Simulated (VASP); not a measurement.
# Be5Au (F-43m) in VASP: notebook, part 2 of 2

VASP 6.6.1.

### Step 4. Single point, r2SCAN

This run uses another cell than the first one, of 9.82 Å³/atom.

POSCAR

```
Be5Au
1.0
    0.0000000000      3.0889505300      3.0889505300
    3.0889505300      0.0000000000      3.0889505300
    3.0889505300      3.0889505300      0.0000000000
Be Au
5 1
Direct
    0.6247151075      0.6247151075      0.6247151075
    0.1258546775      0.6247151075      0.6247151075
    0.6247151075      0.6247151075      0.1258546775
    0.6247151075      0.1258546775      0.6247151075
    0.2500000000      0.2500000000      0.2500000000
    0.0000000000      0.0000000000      0.0000000000
```

INCAR.step1

```
PREC = Accurate
ENCUT = 520
ISMEAR = -1
SIGMA = 0.1
LREAL = False
LASPH = True
NELM = 80
NBANDS = 20
GGA = PE
ALGO = Normal
EDIFF = 1E-4
LWAVE = True
LCHARG = False
```

INCAR.step2

```
PREC = Accurate
ENCUT = 520
EDIFF = 1E-6
ISMEAR = -1
SIGMA = 0.1
LREAL = False
LASPH = True
NELM = 80
ALGO = Normal
ISIF = 2
LWAVE = False
LCHARG = False
METAGGA = R2SCAN
LMIXTAU = True
NBANDS = 20
ISTART = 1
```

KPOINTS

```
Automatic mesh
0
Gamma
  10 10 10
```

Launch:

```sh
$ cat potpaw_PBE.64/Be/POTCAR potpaw_PBE.64/Au/POTCAR > POTCAR
$ cp INCAR.step1 INCAR
$ mpirun -np 1 vasp_std > vasp.out
$ cp INCAR.step2 INCAR
$ mpirun -np 1 vasp_std > vasp.out
```

It took 2 min on 1 thread of AMD EPYC 7R13, shared host; peak memory 0.21 GiB.

It converged, with:

```yaml
Free_energy: -72.8283 eV
Pressure: -5.2 GPa
Largest_force: 0.013 eV/Å
Band_gap_on_the_k_mesh: zero (an odd number of electrons rules out a gap without spin polarisation)
```

Forces in eV/Å, atoms in the order of the input:
```
Be   0.008  0.008  0.008
Be   0.008 -0.008 -0.008
Be  -0.008 -0.008  0.008
Be  -0.008  0.008 -0.008
Be   0.000  0.000  0.000
Au   0.000  0.000  0.000
```

Levels at points of the mesh, in eV from the Fermi level:
```tsv
k point	band 8	band 9	band 10	band 11	band 12	band 13
(0.00, 0.00, 0.00)	-1.45	-1.45	-1.45	1.44	1.82	1.82
(0.50, 0.00, 0.00)	-3.90	-2.70	-2.70	0.75	0.75	1.70
(0.50, 0.50, 0.00)	-5.04	-5.04	-3.69	-1.74	4.61	5.40
```

Caveat: the cell stands under tension; the PAW data sets were made with another functional, which shifts forces and pressure a little; spin-orbit coupling is left out, which moves the levels of the heavy elements.

### Step 5. Single point, r2SCAN

This run uses another cell than the first one, of 10.01 Å³/atom.

POSCAR

```
Be5Au
1.0
    0.0000000000      3.1086259100      3.1086259100
    3.1086259100      0.0000000000      3.1086259100
    3.1086259100      3.1086259100      0.0000000000
Be Au
5 1
Direct
    0.6247855164      0.6247855164      0.6247855164
    0.1256434509      0.6247855164      0.6247855164
    0.6247855164      0.6247855164      0.1256434509
    0.6247855164      0.1256434509      0.6247855164
    0.2500000000      0.2500000000      0.2500000000
    0.0000000000      0.0000000000      0.0000000000
```

INCAR.step1

```
SYSTEM = Be5Au
ALGO     = Normal         ! electronic algorithm
EDIFF    = 1E-4           ! SCF threshold, eV
ENCUT    = 520            ! plane-wave cutoff, eV
GGA      = PE             ! functional
ISMEAR   = -1             ! smearing method
LASPH    = .True.         ! aspherical terms in the spheres
LCHARG   = .False.        ! write CHGCAR
LREAL    = .False.        ! projectors in reciprocal space
LWAVE    = .True.         ! write WAVECAR
NBANDS   = 20             ! bands
NELM     = 60             ! most SCF steps
PREC     = Accurate       ! precision mode
SIGMA    = 0.1            ! smearing width, eV
```

INCAR.step2

```
SYSTEM = Be5Au
ALGO     = Normal         ! electronic algorithm
EDIFF    = 1E-6           ! SCF threshold, eV
ENCUT    = 520            ! plane-wave cutoff, eV
ISIF     = 2              ! what is computed and relaxed
ISMEAR   = -1             ! smearing method
ISTART   = 1            
LASPH    = .True.         ! aspherical terms in the spheres
LCHARG   = .False.        ! write CHGCAR
LMIXTAU  = .True.       
LREAL    = .False.        ! projectors in reciprocal space
LWAVE    = .False.        ! write WAVECAR
METAGGA  = R2SCAN         ! meta-GGA
NBANDS   = 20             ! bands
NELM     = 60             ! most SCF steps
PREC     = Accurate       ! precision mode
SIGMA    = 0.1            ! smearing width, eV
```

KPOINTS

```
k-points
0
Gamma
  10 10 10
  0 0 0
```

Potentials or basis: VASP PAW PBE potentials, release 64 (Be, Au).

Launch:

```sh
$ cat potpaw_PBE.64/Be/POTCAR potpaw_PBE.64/Au/POTCAR > POTCAR
$ cp INCAR.step1 INCAR
$ mpirun -np 1 vasp_std > vasp.out
$ cp INCAR.step2 INCAR
$ mpirun -np 1 vasp_std > vasp.out
```

OUTCAR:

```text
SYSTEM = Be5Au
   EDIFF = 1E-6
   ENCUT = 520
   ISIF = 2
   ISMEAR = -1
   ISTART = 1
   LASPH = .True.
   LREAL = .False.
   METAGGA = R2SCAN
   NELM = 60
   PREC = Accurate

 ion  position               nearest neighbor table
   1  0.625  0.625  0.625-   2 2.19   3 2.19   4 2.19   2 2.20   4 2.20   3 2.20   6 2.58   6 2.58
                             6 2.58
   2  0.126  0.625  0.625-   1 2.19   3 2.19   4 2.19   4 2.20   3 2.20   1 2.20   6 2.58   6 2.58
                             6 2.58
   3  0.625  0.625  0.126-   1 2.19   2 2.19   4 2.19   4 2.20   2 2.20   1 2.20   6 2.58   6 2.58
                             6 2.58
   4  0.625  0.126  0.625-   1 2.19   2 2.19   3 2.19   2 2.20   3 2.20   1 2.20   6 2.58   6 2.58
                             6 2.58
   5  0.250  0.250  0.250-   6 2.69   6 2.69   6 2.69   6 2.69
   6  0.000  0.000  0.000-   2 2.58   3 2.58   4 2.58   1 2.58   1 2.58   1 2.58   4 2.58   2 2.58
                             4 2.58   3 2.58   2 2.58   3 2.58   5 2.69   5 2.69   5 2.69   5 2.69

  LATTYP: Found a face centered cubic cell.
 ALAT       =     6.2172518200

  Lattice vectors:

[... 189 lines left out ...]
 cond. band min:       8.0095308622   @ k =   0.3000   0.1000   0.0000
 fundamental gap:      0.0357696318
 Fermi energy:         8.0082828143

 k-point     1 :       0.0000    0.0000    0.0000
  band No.  band energies     occupation
      1      -4.1459      2.00000
      2       0.5587      2.00000
      3       0.5587      2.00000
      4       0.5587      2.00000
      5       1.0294      2.00000
      6       1.0294      2.00000
[... 541 lines left out ...]
     19      16.1697      0.00000
     20      16.5395      0.00000

 [... further k-points ...]

------------------------ aborting loop because EDIFF is reached ----------------------------------------

  FORCE on cell =-STRESS in cart. coord.  units (eV):
  Direction    XX          YY          ZZ          XY          YZ          ZX
  --------------------------------------------------------------------------------------
  -------------------------------------------------------------------------------------
  Total       -2.7948460     -2.7948460     -2.7948460      0.0000000      0.0000000     -0.0000000
  in kB      -74.5303356    -74.5303356    -74.5303356      0.0000000      0.0000000     -0.0000000
  external PRESSURE =     -74.5303356 kB  Pullay stress =       0.0000000 kB

 VOLUME and BASIS-vectors are now :
 -----------------------------------------------------------------------------
  energy-cutoff  :      520.00
  volume of cell :       60.08
      direct lattice vectors                 reciprocal lattice vectors
     0.000000000  3.108625910  3.108625910    -0.160842769  0.160842769  0.160842769
     3.108625910  0.000000000  3.108625910     0.160842769 -0.160842769  0.160842769
     3.108625910  3.108625910  0.000000000     0.160842769  0.160842769 -0.160842769

 POSITION                                       TOTAL-FORCE (eV/Angst)
 -----------------------------------------------------------------------------------
      3.88445      3.88445      3.88445         0.002805      0.002805      0.002805
      3.88445      2.33280      2.33280         0.002805     -0.002805     -0.002805
      2.33280      2.33280      3.88445        -0.002805     -0.002805      0.002805
      2.33280      3.88445      2.33280        -0.002805      0.002805     -0.002805
      1.55431      1.55431      1.55431        -0.000000     -0.000000     -0.000000
      0.00000      0.00000      0.00000        -0.000000     -0.000000     -0.000000
 -----------------------------------------------------------------------------------
    total drift:                                0.000000      0.000000      0.000000

  FREE ENERGIE OF THE ION-ELECTRON SYSTEM (eV)
  ---------------------------------------------------
  free  energy   TOTEN  =       -72.7835729099 eV

  energy  without entropy=      -72.7521499586  energy(sigma->0) =      -72.76786143
```

OUTCAR.step1:

```text
SYSTEM = Be5Au
   EDIFF = 1E-4
   ENCUT = 520
   GGA = PE
   ISMEAR = -1
   LASPH = .True.
[... 793 lines left out ...]
      2.33280      3.88445      2.33280         0.007069     -0.007069      0.007069
      1.55431      1.55431      1.55431         0.000000      0.000000      0.000000
      0.00000      0.00000      0.00000         0.000000      0.000000      0.000000
 -----------------------------------------------------------------------------------
    total drift:                                0.000000      0.000000      0.000000

  FREE ENERGIE OF THE ION-ELECTRON SYSTEM (eV)
  ---------------------------------------------------
  free  energy   TOTEN  =       -22.5483343756 eV

  energy  without entropy=      -22.5151549571  energy(sigma->0) =      -22.53174467
```

It took 3.3 min on 1 thread of AMD EPYC 7R13, shared host; peak memory 0.24 GiB.

What came out:

```
Free energy            : -72.7836 eV
Pressure               : -7.5 GPa
Largest force          : 0.005 eV/Å
Band gap on the k mesh : zero (an odd number of electrons rules out a gap without spin polarisation)
```

Forces in eV/Å, atoms in the order of the input:
```
Be   0.003  0.003  0.003
Be   0.003 -0.003 -0.003
Be  -0.003 -0.003  0.003
Be  -0.003  0.003 -0.003
Be   0.000  0.000  0.000
Au   0.000  0.000  0.000
```

Caveat: the cell stands under tension; the PAW data sets were made with another functional, which shifts forces and pressure a little; spin-orbit coupling is left out, which moves the levels of the heavy elements.

### Step 6. Relaxation of cell and atoms, r2SCAN

POSCAR

```
Be5Au
1.0
    0.0000000000      3.0485000000      3.0485000000
    3.0485000000      0.0000000000      3.0485000000
    3.0485000000      3.0485000000      0.0000000000
Be Au
5 1
Direct
    0.6250000000      0.6250000000      0.6250000000
    0.1250000000      0.6250000000      0.6250000000
    0.6250000000      0.6250000000      0.1250000000
    0.6250000000      0.1250000000      0.6250000000
    0.2500000000      0.2500000000      0.2500000000
    0.0000000000      0.0000000000      0.0000000000
```

INCAR.step1

```
ALGO = Normal
EDIFF = 1E-4
ENCUT = 600
GGA = PE
ISMEAR = -1
LASPH = T
LCHARG = F
LREAL = F
LWAVE = T
NELM = 80
PREC = Accurate
SIGMA = 0.1
```

INCAR.step2

```
ALGO = Normal
EDIFF = 1E-6
EDIFFG = -0.01
ENCUT = 600
IBRION = 2
ISIF = 3
ISMEAR = -1
ISTART = 1
LASPH = T
LCHARG = F
LMIXTAU = T
LREAL = F
LWAVE = F
METAGGA = R2SCAN
NELM = 80
NSW = 80
PREC = Accurate
SIGMA = 0.1
```

KPOINTS

```
k-points
0
Gamma
  9 9 9
```

Potentials or basis: VASP PAW PBE potentials, release 64 (Be, Au).

Launch:

```sh
$ cat potpaw_PBE.64/Be/POTCAR potpaw_PBE.64/Au/POTCAR > POTCAR
$ cp INCAR.step1 INCAR
$ mpirun -np 1 vasp_std > vasp.out
$ cp INCAR.step2 INCAR
$ mpirun -np 1 vasp_std > vasp.out
```

Run time: 2.9 min. Hardware: 1 thread of AMD EPYC 7R13, shared host; peak memory 0.23 GiB.

Results (log left out):

```yaml
Free_energy: -72.8690 eV
Relaxed_volume: 9.46 Å³/atom
Relaxed_cell: a = 4.314 Å, b = 4.314 Å, c = 4.314 Å, α = 60.00°, β = 60.00°, γ = 60.00°
Space_group_after_relaxing_to_0.1_Å: F-43m (No. 216)
Energy_gained_by_relaxing: 0.1 meV/atom
Ionic_steps: 2
Pressure_after_relaxing: -0.1 GPa
Band_gap_on_the_k_mesh: zero (an odd number of electrons rules out a gap without spin polarisation)
```

Step by step:
```tsv
step	energy change (eV)	largest force (eV/Å)	pressure (GPa)	volume (Å³)
1	0.0000	0.0720	0.23	56.66
2	-0.0005	0.0089	-0.07	56.77
```

Final structure:
```xyz
6
Lattice="0.0000 3.0505 3.0505 3.0505 0.0000 3.0505 3.0505 3.0505 0.0000" Properties=species:S:1:pos:R:3 pbc="T T T"
Be    3.8111    3.8111    3.8111
Be    3.8111    2.2899    2.2899
Be    2.2899    2.2899    3.8111
Be    2.2899    3.8111    2.2899
Be    1.5253    1.5253    1.5253
Au    0.0000    0.0000    0.0000
```

Levels at points of the mesh, in eV from the Fermi level:
| k point | band 7 | band 8 | band 9 | band 10 | band 11 | band 12 | band 13 | band 14 |
| --- | --- | --- | --- | --- | --- | --- | --- | --- |
| (0.00, 0.00, 0.00) | -4.56 | -1.49 | -1.49 | -1.49 | 1.58 | 1.88 | 1.88 | 1.88 |

Caveat: the PAW data sets were made with another functional, which shifts forces and pressure a little; spin-orbit coupling is left out, which moves the levels of the heavy elements.

### Step 7. The runs side by side

```csv
task,cell,k mesh,cutoff (eV),gap on the mesh (eV),pressure (GPa),largest force (eV/Å)
single point,"a = 4.312 Å, angles 60.0°, 6 atoms, atomic positions A",10 × 10 × 10,520,none,0.1,-
single point,"a = 4.340 Å, angles 60.0°, 6 atoms, atomic positions A",10 × 10 × 10,520,none,-2.7,0.01
single point,"a = 4.368 Å, angles 60.0°, 6 atoms, atomic positions A",10 × 10 × 10,520,none,-5.2,0.01
single point,"a = 4.396 Å, angles 60.0°, 6 atoms, atomic positions B",10 × 10 × 10,520,none,-7.5,-
relaxation of cell and atoms,"relaxed from a = 4.311 Å, angles 60.0°, 6 atoms, atomic positions C",9 × 9 × 9,600,none,-0.1,-
```

Alike in all rows: level r2SCAN; potentials or basis VASP PAW PBE potentials, release 64 (Be, Au); no spin polarisation; smearing fermi-dirac 0.1 eV.

Caveats: the PAW data sets were made with another functional, which shifts forces and pressure a little; spin-orbit coupling is left out, which moves the levels of the heavy elements; the cell stands under tension (at least some runs).

Total energies depend on the potentials used, so only differences within one code and one set of settings carry meaning.

The gap in the log of VASP goes by the Fermi energy; the results here count the filled bands.